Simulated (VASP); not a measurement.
# Li3Eu (Fm-3m) in VASP: further runs

Li3Eu is run at these levels: LDA; tasks: single point.

Program: VASP 6.6.1. These are calculated values, not measurements. Logs are shortened: lines on timing, memory, paths and dates and some standing lists are left out, and cuts for length are marked.

**1. The cell of the first run**

The structure is cubic, space group Fm-3m (No. 225). Conventional cell: a = 7.742 Å, b = 7.742 Å, c = 7.742 Å, α = 90.00°, β = 90.00°, γ = 90.00°. Li (site symmetry -43m) has 10 Li at 3.35 to 3.87 Å and 4 Eu at 3.35 Å within 4.4 Å. Within 4.4 Å of Li (site symmetry m-3m) lie 8 Li at 3.35 Å and 6 Eu at 3.87 Å. Within 4.4 Å of Eu (site symmetry m-3m) lie 14 Li at 3.35 to 3.87 Å.

**2. Single point, LDA, collinear spin, ferromagnetic start**

The input, INCAR:

```
SYSTEM = Li3Eu
ALGO     = Normal         ! electronic algorithm
EDIFF    = 1E-7           ! SCF threshold, eV
ENCUT    = 520            ! plane-wave cutoff, eV
GGA      = CA             ! functional
ISIF     = 2              ! what is computed and relaxed
ISMEAR   = 0              ! smearing method
ISPIN    = 2              ! spin polarisation
LASPH    = .TRUE.         ! aspherical terms in the spheres
LCHARG   = .FALSE.        ! write CHGCAR
LMAXMIX  = 6              ! l up to which the mixer works
LORBIT   = 11             ! projections on sites
LREAL    = .FALSE.        ! projectors in reciprocal space
LWAVE    = .FALSE.        ! write WAVECAR
MAGMOM   = 0 0 0 0 0 0 5.6 5.6 ! initial moments
NBANDS   = 40             ! bands
NELM     = 150            ! most SCF steps
PREC     = Accurate       ! precision mode
SIGMA    = 0.1            ! smearing width, eV
```

The input, KPOINTS:

```
k-points
0
G
  3 6 6
  0 0 0
```

The input, POSCAR:

```
Li3Eu
1.0
    0.0000000000      7.7415820000      7.7415820000
    3.8707910000      0.0000000000      3.8707910000
    3.8707910000      3.8707910000      0.0000000000
Li Eu
6 2
Direct
    0.1250000000      0.2500000000      0.2500000000
    0.3750000000      0.7500000000      0.7500000000
    0.2500000000      0.5000000000      0.5000000000
    0.6250000000      0.2500000000      0.2500000000
    0.8750000000      0.7500000000      0.7500000000
    0.7500000000      0.5000000000      0.5000000000
    0.0000000000      0.0000000000      0.0000000000
    0.5000000000      0.0000000000      0.0000000000
```

Potentials or basis: VASP PAW PBE potentials, release 64 (Li_sv, Eu).

Launch:

```sh
> cat potpaw_PBE.64/Li_sv/POTCAR potpaw_PBE.64/Eu/POTCAR > POTCAR
> mpirun -np 1 vasp_std > vasp.out
```

OUTCAR:

```text
SYSTEM = Li3Eu
   EDIFF = 1E-7
   ENCUT = 520
   GGA = CA
   ISIF = 2
   ISMEAR = 0
   ISPIN = 2
   LASPH = .TRUE.
   LORBIT = 11
   LREAL = .FALSE.
   NELM = 150
   PREC = Accurate

 ion  position               nearest neighbor table
   1  0.125  0.250  0.250-
   2  0.375  0.750  0.750-
   3  0.250  0.500  0.500-
   4  0.625  0.250  0.250-
   5  0.875  0.750  0.750-
   6  0.750  0.500  0.500-
   7  0.000  0.000  0.000-
   8  0.500  0.000  0.000-

  LATTYP: Found a trigonal (rhomboedric) cell.
 ALAT       =     9.4814628510
 COS(alpha) =     0.8333333333

  Lattice vectors:

 A1 = (   3.8707910000,  -3.8707910000,  -7.7415820000)
 A2 = (   7.7415820000,  -3.8707910000,  -3.8707910000)
 A3 = (   3.8707910000,  -7.7415820000,  -3.8707910000)

Analysis of symmetry for initial positions (statically):
=====================================================================
 Subroutine PRICEL returns following result:

  LATTYP: Found a face centered cubic cell.
 ALAT       =     7.7415820000
[... 12 lines left out ...]
 Subroutine GETGRP returns: Found 12 space group operations
 (whereof 12 operations were pure point group operations)
 out of a pool of 12 trial point group operations.

The static configuration has the point symmetry D_3d.

Analysis of symmetry for dynamics (positions and initial velocities):
=====================================================================
 Subroutine PRICEL returns following result:

  LATTYP: Found a face centered cubic cell.
 ALAT       =     7.7415820000
[... 12 lines left out ...]
 Subroutine GETGRP returns: Found 12 space group operations
 (whereof 12 operations were pure point group operations)
 out of a pool of 12 trial point group operations.

The dynamic configuration has the point symmetry D_3d.

Analysis of structural, dynamic, and magnetic symmetry:
=====================================================================
 Subroutine PRICEL returns following result:

  LATTYP: Found a face centered cubic cell.
 ALAT       =     7.7415820000
[... 12 lines left out ...]
 Subroutine GETGRP returns: Found 12 space group operations
 (whereof 12 operations were pure point group operations)
 out of a pool of 12 trial point group operations.

The overall configuration has the point symmetry D_3d.

 Subroutine INISYM returns: Found 12 space group operations
 (whereof 12 operations are pure point group operations),
 and found     2 'primitive' translations

----------------------------------------------------------------------------------------

                                     Primitive cell

  volume of cell :     115.9923

  direct lattice vectors                    reciprocal lattice vectors
     0.000000000  3.870791000  3.870791000    -0.129172564  0.129172564  0.129172564
     3.870791000  0.000000000  3.870791000     0.129172564 -0.129172564  0.129172564
     3.870791000  3.870791000  0.000000000     0.129172564  0.129172564 -0.129172564

  length of vectors
     5.474125129  5.474125129  5.474125129     0.223733445  0.223733445  0.223733445

  position of ions in fractional coordinates (direct lattice)
     0.250000000  0.250000000  0.250000000
     0.750000000  0.750000000  0.750000000
     0.500000000  0.500000000  0.500000000
     0.000000000  0.000000000  0.000000000

  ion indices of the primitive-cell ions
   primitive index   ion index
                 1           1
                 2           2
                 3           3
                 4           7

----------------------------------------------------------------------------------------

 KPOINTS: k-points

Automatic generation of k-mesh.
 Grid dimensions read from file:
 generate k-points for:    3    6    6

 Generating k-lattice:

  Cartesian coordinates                     Fractional coordinates (reciprocal lattice)
    -0.021528761  0.021528761  0.021528761     0.333333333  0.000000000  0.000000000
     0.021528761 -0.021528761  0.021528761     0.000000000  0.166666667  0.000000000
[... 19 lines left out ...]
|                                                                             |
|        The reciprocal lattice is rhombohedral (trigonal),                   |
|        whereas your k-lattice is body-centered cubic.                       |
|                                                                             |
|     Results are often still useful ...                                      |
|                                                                             |
 -----------------------------------------------------------------------------

 Subroutine IBZKPT returns following result:
 ===========================================

 Found     16 irreducible k-points:

 Following reciprocal coordinates:
            Coordinates               Weight
  0.000000  0.000000  0.000000      1.000000
  0.333333  0.000000  0.000000      2.000000
  0.000000  0.166667  0.000000      6.000000
  0.333333  0.166667  0.000000      6.000000
 -0.333333  0.166667  0.000000      6.000000
  0.000000  0.333333  0.000000      6.000000
[... 8 lines left out ...]
 -0.333333  0.500000  0.166667     12.000000
  0.000000 -0.333333  0.333333      6.000000
   k-points           NKPTS =     16   k-points in BZ     NKDIM =     16   number of bands    NBANDS=     40
   number of dos      NEDOS =    301   number of ions     NIONS =      8
   total plane-waves  NPLWV = 148176
   dimension x,y,z NGX =    84 NGY =   42 NGZ =   42
   dimension x,y,z NGXF=   168 NGYF=   84 NGZF=   84
   ions per type =               6   2
   NGX,Y,Z   is equivalent  to a cutoff of  12.76, 12.76, 12.76 a.u.
   NGXF,Y,Z  is equivalent  to a cutoff of  25.51, 25.51, 25.51 a.u.
 SYSTEM =  Li3Eu
   PREC   = accura    normal or accurate (medium, high low for compatibility)
   ISTART =      0    job   : 0-new  1-cont  2-samecut
   ICHARG =      2    charge: 1-file 2-atom 10-const
   ISPIN  =      2    spin polarized calculation?
   LNONCOLLINEAR =      F non collinear calculations
   LSORBIT =      F    spin-orbit coupling
   LASPH  =      T    aspherical Exc in radial PAW
   ENCUT  =  520.0 eV  38.22 Ry    6.18 a.u.  20.36 10.18 10.18*2*pi/ulx,y,z
   NELM   =    150;   NELMIN=  2; NELMDL= -5     # of ELM steps
   EDIFF  = 0.1E-06   stopping-criterion for ELM
   LREAL  =      F    real-space projection
   EDIFFG = 0.1E-05   stopping-criterion for IOM
   NSW    =      0    number of steps for IOM
   IBRION =     -1    ionic relax: 0-MD 1-quasi-New 2-CG
   NFREE  =      0    steps in history (QN), initial steepest desc. (CG)
   ISIF   =      2    stress and relaxation
   ISYM   =      2    0-nonsym 1-usesym 2-fastsym
   POTIM  = 0.5000    time-step for ionic-motion
   TEBEG  =    0.0;   TEEND  =   0.0 temperature during run
   PSTRESS=    0.0 pullay stress
   NELECT =      52.0000    total number of electrons
   NUPDOWN=      -1.0000    fix difference up-down
   EMIN   =  10.00;   EMAX   =-10.00  energy-range for DOS
   EFERMI =   0.00;   METHOD = LEGACY
   ISMEAR =     0;   SIGMA  =   0.10  broadening in eV -4-tet -1-fermi 0-gaus
   EFERMI_NEDOS =   21; number of points for ismear=-14 and -15
   IALGO  =     38    algorithm
   IMIX   =      4    mixing-type and parameters
     AMIX     =   0.40;   BMIX     =  1.00
     AMIX_MAG =   1.60;   BMIX_MAG =  1.00
  volume/ion in A,a.u.               =      29.00       195.69
  Fermi-wavevector in a.u.,A,eV,Ry     =   0.994465  1.879267 13.455630  0.988961
  Thomas-Fermi vector in A             =   2.126418
   LORBIT       =     11    0 simple, 1 ext, 2 COOP (PROOUT), +10 PAW based schemes
   GGA     = CA    functional components
   LHFCALC =     F    Hartree Fock is set to
   AEXX    =    0.0000 exact exchange contribution
   IVDW    =     0    specifies the selected vdW correction
   LEPSILON=     F    determine dielectric tensor
   LRPA    =     F    only Hartree local field effects (RPA)
 spin polarized calculation
 Gauss-broadening in eV      SIGMA  =   0.10
  energy-cutoff  :      520.00
  volume of cell :      231.98
 maximum number of plane-waves:      6280
 NGX is ok and might be reduce to    84
   NGX = 41   NGY = 21   NGZ = 21

 number of electron      52.0000045 magnetization      14.9267973

 Free energy of the ion-electron system (eV)
  ---------------------------------------------------
  ext. energy  EPLUGINS =         0.00000000
  ---------------------------------------------------
  free energy    TOTEN  =       -33.73227666 eV

  energy without entropy =      -33.69419237  energy(sigma->0) =      -33.71323451

 E-fermi :   0.6111     XC(G=0):  -7.5759

 val. band max:        0.6046125926   @ k =   0.0000  -0.3333   0.3333
 cond. band min:       0.6217824254   @ k =  -0.3333   0.3333   0.0000
 fundamental gap:      0.0171698328
 Fermi energy:         0.6110868643

 spin component 1

 k-point     1 :       0.0000    0.0000    0.0000
  band No.  band energies     occupation
      1     -45.0191      1.00000
      2     -45.0185      1.00000
      3     -45.0185      1.00000
      4     -45.0179      1.00000
      5     -44.8123      1.00000
      6     -44.8122      1.00000
[... 645 lines left out ...]
     37       1.4050      0.00000
     38       1.7985      0.00000
 Fermi energy:         0.6110868643

 spin component 2

 k-point     1 :       0.0000    0.0000    0.0000
  band No.  band energies     occupation
      1     -44.9949      1.00000
      2     -44.9943      1.00000
      3     -44.9943      1.00000
      4     -44.9938      1.00000
      5     -44.8067      1.00000
      6     -44.8067      1.00000
[... 645 lines left out ...]
     37       4.6511      0.00000
     38       4.6675      0.00000
 [bands above 38 left out]

------------------------ aborting loop because EDIFF is reached ----------------------------------------

  FORCE on cell =-STRESS in cart. coord.  units (eV):
  Direction    XX          YY          ZZ          XY          YZ          ZX
  --------------------------------------------------------------------------------------
  -------------------------------------------------------------------------------------
  Total       -2.5623627     -2.5623627     -2.5623627     -0.0000132      0.0000132     -0.0000132
  in kB      -17.6966893    -17.6966893    -17.6966893     -0.0000910      0.0000910     -0.0000910
  external PRESSURE =     -17.6966893 kB  Pullay stress =       0.0000000 kB

 VOLUME and BASIS-vectors are now :
 -----------------------------------------------------------------------------
  energy-cutoff  :      520.00
  volume of cell :      231.98
      direct lattice vectors                 reciprocal lattice vectors
     0.000000000  7.741582000  7.741582000    -0.064586282  0.064586282  0.064586282
     3.870791000  0.000000000  3.870791000     0.129172564 -0.129172564  0.129172564
     3.870791000  3.870791000  0.000000000     0.129172564  0.129172564 -0.129172564

 POSITION                                       TOTAL-FORCE (eV/Angst)
 -----------------------------------------------------------------------------------
      1.93540      1.93540      1.93540        -0.000000      0.000000      0.000000
      5.80619      5.80619      5.80619         0.000000     -0.000000     -0.000000
      3.87079      3.87079      3.87079         0.000000      0.000000      0.000000
      1.93540      5.80619      5.80619        -0.000000      0.000000      0.000000
      5.80619      9.67698      9.67698         0.000000     -0.000000     -0.000000
      3.87079      7.74158      7.74158         0.000000     -0.000000      0.000000
      0.00000      0.00000      0.00000        -0.000000      0.000000      0.000000
      0.00000      3.87079      3.87079         0.000000     -0.000000      0.000000
 -----------------------------------------------------------------------------------
    total drift:                                0.000000      0.000000      0.000000

  FREE ENERGIE OF THE ION-ELECTRON SYSTEM (eV)
  ---------------------------------------------------
  free  energy   TOTEN  =       -33.7322766559 eV

  energy  without entropy=      -33.6941923739  energy(sigma->0) =      -33.71323451

 total charge

# of ion       s       p       d       f       tot
--------------------------------------------------
    1        2.036   0.048   0.000   0.000   2.084
    2        2.036   0.048   0.000   0.000   2.084
    3        2.027   0.044   0.000   0.000   2.072
    4        2.036   0.048   0.000   0.000   2.084
    5        2.036   0.048   0.000   0.000   2.084
    6        2.027   0.044   0.000   0.000   2.072
    7        2.063   5.682   0.227   6.705  14.677
    8        2.063   5.682   0.227   6.705  14.677
--------------------------------------------------
tot         16.327  11.644   0.454  13.409  41.834

 magnetization (x)

# of ion       s       p       d       f       tot
--------------------------------------------------
    1        0.004   0.008   0.000   0.000   0.011
    2        0.004   0.008   0.000   0.000   0.011
    3       -0.001   0.005   0.000   0.000   0.005
    4        0.004   0.008   0.000   0.000   0.011
    5        0.004   0.008   0.000   0.000   0.011
    6       -0.001   0.005   0.000   0.000   0.005
    7       -0.001  -0.083   0.100   6.703   6.719
    8       -0.001  -0.083   0.100   6.703   6.719
--------------------------------------------------
tot          0.012  -0.125   0.201  13.405  13.492
```

It took 15 min on 1 thread of Intel Xeon Platinum 8488C (Sapphire Rapids), shared host; peak memory 0.48 GiB.

What came out:

```
Free energy                                           : -33.7323 eV
Net moment                                            : 14.93 μB per cell
Site moments                                          : Li +0.01; Eu +6.72 μB
Valence electrons inside the program's atomic spheres : Li 2.08, 2.07 (each value once); Eu 14.68
```

Levels at points of the mesh, in eV from the Fermi level:
Spin up:
```tsv
k point	band 31	band 32	band 33	band 34	band 35	band 36
(0.00, 0.00, 0.00)	-0.26	0.18	0.18	0.26	0.26	0.26
(0.00, 0.50, 0.00)	-0.26	-0.26	-0.07	0.18	0.18	0.56
```
Spin down:
| k point | band 14 | band 15 | band 16 | band 17 | band 18 | band 19 | band 20 | band 21 | band 22 | band 23 |
| --- | --- | --- | --- | --- | --- | --- | --- | --- | --- | --- |
| (0.00, 0.00, 0.00) | -18.22 | -3.30 | -1.88 | -1.16 | 0.61 | 0.61 | 0.74 | 0.74 | 0.74 | 2.47 |
| (0.00, 0.50, 0.00) | -18.22 | -1.88 | -1.45 | -1.16 | -0.59 | 0.38 | 0.61 | 0.61 | 0.73 | 0.73 |

Caveat: the cutoff is under 1.25 times the usual one of these potentials, so pressure, stress and relaxed cells hold a basis-set (Pulay) error; the PAW data sets were made with another functional, which shifts forces and pressure a little; spin-orbit coupling is left out, which moves the levels of the heavy elements; semilocal functionals describe open f shells poorly, which spoils levels, moments and volumes.

**3. Single point, LDA, collinear spin, antiferromagnetic start**

The input, INCAR:

```
SYSTEM = Li3Eu
PREC = Accurate
ENCUT = 520
EDIFF = 1E-6
ISMEAR = 0
SIGMA = 0.1
LREAL = .FALSE.
LASPH = .TRUE.
NELM = 150
ALGO = Normal
ISIF = 2
LWAVE = .FALSE.
LCHARG = .FALSE.
ISPIN = 2
MAGMOM = 0 0 0 0 0 0 5.6 -5.6
LORBIT = 11
LMAXMIX = 6
GGA = CA
NBANDS = 40
```

The input, KPOINTS:

```
Automatic mesh
0
G
  3 6 6
  0 0 0
```

POSCAR is that of step 2.

Potentials or basis: VASP PAW PBE potentials, release 64 (Li_sv, Eu).

Launch:

```sh
> cat potpaw_PBE.64/Li_sv/POTCAR potpaw_PBE.64/Eu/POTCAR > POTCAR
> mpirun -np 1 vasp_std > vasp.out
```

Run time: 26 min. Hardware: 1 thread of Intel Xeon Platinum 8488C (Sapphire Rapids), shared host; peak memory 0.49 GiB.

It converged, with:

| Property | Result |
| --- | --- |
| Free energy | -33.7273 eV |
| Band gap on the k mesh | zero (filled and empty bands overlap) |
| Net moment | 0.00 μB per cell |
| Site moments | Li +0.01, -0.01, +0.00 (each value once); Eu +6.72, -6.72 μB |
| Valence electrons inside the program's atomic spheres | Li 2.08, 2.07 (each value once); Eu 14.68 |

Levels at points of the mesh, in eV from the Fermi level:
Spin up:
| k point | band 23 | band 24 | band 25 | band 26 | band 27 | band 28 | band 29 | band 30 |
| --- | --- | --- | --- | --- | --- | --- | --- | --- |
| (0.00, 0.00, 0.00) | -0.27 | -0.26 | 0.24 | 0.24 | 0.45 | 0.57 | 0.57 | 2.03 |
| (0.00, 0.50, 0.00) | -0.28 | -0.27 | -0.26 | 0.06 | 0.35 | 0.41 | 0.61 | 0.62 |
Spin down:
| k point | band 24 | band 25 | band 26 | band 27 | band 28 | band 29 |
| --- | --- | --- | --- | --- | --- | --- |
| (0.00, 0.00, 0.00) | -0.26 | 0.24 | 0.24 | 0.45 | 0.57 | 0.57 |
| (0.00, 0.50, 0.00) | -0.27 | -0.26 | 0.06 | 0.35 | 0.41 | 0.61 |

Caveat: the cutoff is under 1.25 times the usual one of these potentials, so pressure, stress and relaxed cells hold a basis-set (Pulay) error; the antiferromagnetic order is the one typed at the start, and another may lie lower; the PAW data sets were made with another functional, which shifts forces and pressure a little; spin-orbit coupling is left out, which moves the levels of the heavy elements; semilocal functionals describe open f shells poorly, which spoils levels, moments and volumes. The state reached can hang on the start; a lower one may exist.
